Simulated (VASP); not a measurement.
# Ga₆P₆NO: adsorption on a surface

Ga₆P₆NO, slab, 14 atoms in the cell. RevPBE; PAW potentials Ga_d, P, N, O (PBE set).

Crystal: GaP, F-43m; Vacuum (Å): 16; k-point spacing in the plane (1/Å): 0.3; Face: (1 1 0); Atomic planes: 6; Dipole correction: yes; Starting cell: bulk cell relaxed first with the same functional; Adsorbate: NO; Site: threefold hollow; Surface cell: 1, 1; Vacuum around the gas molecule (Å): 13.

## Input

INCAR.step1:
```
PREC     = Accurate       # precision mode
ENCUT    = 725            # plane-wave cutoff, eV
EDIFF    = 1E-6           # SCF threshold, eV
ISMEAR   = 0              # smearing method
SIGMA    = 0.01           # smearing width, eV
LREAL    = False          # projectors in reciprocal space
LASPH    = True           # aspherical terms in the spheres
ALGO     = Normal         # electronic algorithm
NELM     = 120            # most SCF steps
LWAVE    = False          # write WAVECAR
LCHARG   = False          # write CHGCAR
GGA      = RE             # functional
IBRION   = 2              # ionic algorithm
NSW      = 40             # ionic steps
EDIFFG   = -0.01          # ionic threshold
ISYM     = 0            
ISPIN    = 2              # spin polarisation
MAGMOM   = 0.5 0.5        # initial moments
NUPDOWN  = 1              # fixed moment
```

INCAR.step2:
```
PREC     = Accurate       # precision mode
ENCUT    = 725            # plane-wave cutoff, eV
EDIFF    = 1E-6           # SCF threshold, eV
ISMEAR   = 0              # smearing method
SIGMA    = 0.05           # smearing width, eV
LREAL    = Auto         
LASPH    = True           # aspherical terms in the spheres
ALGO     = Normal         # electronic algorithm
NELM     = 120            # most SCF steps
LWAVE    = False          # write WAVECAR
LCHARG   = False          # write CHGCAR
GGA      = RE             # functional
KPAR     = 4            
LVHAR    = True         
LVACPOTAV= True         
LDIPOL   = True         
IDIPOL   = 3            
DIPOL    = 0.5 0.5 0.5  
AMIN     = 0.01          
```

INCAR.step3, as INCAR.step2 but for:
```
+ ISPIN = 2
+ MAGMOM = 0 0 0 0 0 0 0 0 0 0 0 0 1 1
```

KPOINTS.step1:
```
Automatic mesh
0
Gamma
  1 1 1
  0 0 0
```

KPOINTS.step2:
```
Automatic mesh
0
Gamma
  6 4 1
  0 0 0
```

POSCAR.step1:
```
NO
1.0
   14.1600000000      0.0000000000      0.0000000000
    0.0000000000     14.4600000000      0.0000000000
    0.0000000000      0.0000000000     14.7600000000
N O
1 1
Direct
    0.5000000000      0.5000000000      0.4607046071
    0.5000000000      0.5000000000      0.5392953929
```

POSCAR.step2:
```
GaP
1.0
    3.9154235863      0.0000000000      0.0000000000
    0.0000000000      5.5372451381      0.0000000000
    0.0000000000      0.0000000000     25.7885589643
Ga P
6 6
Direct
    0.2500000000      0.2500000000      0.3102150846
    0.7500000000      0.7500000000      0.3861290508
    0.2500000000      0.2500000000      0.4620430169
    0.7500000000      0.7500000000      0.5379569831
    0.2499999999      0.2500000000      0.6138709492
    0.7499999999      0.7500000000      0.6897849154
    0.7500000000      0.0000000000      0.3102150846
    0.2500000000      0.5000000000      0.3861290508
    0.7500000000      0.0000000000      0.4620430169
    0.2500000000      0.5000000000      0.5379569831
    0.7499999999      0.0000000000      0.6138709492
    0.2499999999      0.5000000000      0.6897849154
```

POSCAR.step3:
```
Ga6P6NO
1.0
    3.9154235863      0.0000000000      0.0000000000
    0.0000000000      5.5372451381      0.0000000000
    0.0000000000      0.0000000000     27.5285589642
Ga P N O
6 6 1 1
Direct
    0.2500000000      0.2500000000      0.2906072930
    0.7500000000      0.7500000000      0.3617229586
    0.2500000000      0.2500000000      0.4328386241
    0.7500000000      0.7500000000      0.5039542896
    0.2499999999      0.2500000000      0.5750699552
    0.7499999999      0.7500000000      0.6461856208
    0.7500000000      0.0000000000      0.2906072930
    0.2500000000      0.5000000000      0.3617229586
    0.7500000000      0.0000000000      0.4328386241
    0.2500000000      0.5000000000      0.5039542896
    0.7499999999      0.0000000000      0.5750699552
    0.2499999999      0.5000000000      0.6461856208
    1.2499999999      0.8750000000      0.6661648722
    1.2499999999      0.8750000000      0.7093927070
```

Commands (each step's output is kept before the next begins):
```
cat potpaw_PBE.64/N/POTCAR potpaw_PBE.64/O/POTCAR > POTCAR
cp INCAR.step1 INCAR
cp KPOINTS.step1 KPOINTS
cp POSCAR.step1 POSCAR
mpirun -np 4 vasp_gam > vasp.out
cat potpaw_PBE.64/Ga_d/POTCAR potpaw_PBE.64/P/POTCAR > POTCAR
rm WAVECAR CHG
cp INCAR.step2 INCAR
cp KPOINTS.step2 KPOINTS
cp POSCAR.step2 POSCAR
mpirun -np 4 vasp_std > vasp.out
cat potpaw_PBE.64/Ga_d/POTCAR potpaw_PBE.64/P/POTCAR potpaw_PBE.64/N/POTCAR potpaw_PBE.64/O/POTCAR > POTCAR
rm WAVECAR CHG
cp INCAR.step3 INCAR
cp POSCAR.step3 POSCAR
mpirun -np 4 vasp_std > vasp.out
```

## Result

- Adsorption energy (eV per adsorbate): 0.92
- Height over the top plane (Å): 0.55
- Shortest bond to the surface (Å): 2.15
- Moved sideways (Å): 0.00

Limits: NO on the (110) face, one per 1×1 surface cell, energies counted from the clean slab and an NO molecule; the atoms keep their starting positions, so the number serves for convergence, not as the relaxed result.

VASP 6.6.1 took 1878 s on 4 cores (Intel Xeon 6975P-C (Granite Rapids)), a shared host.
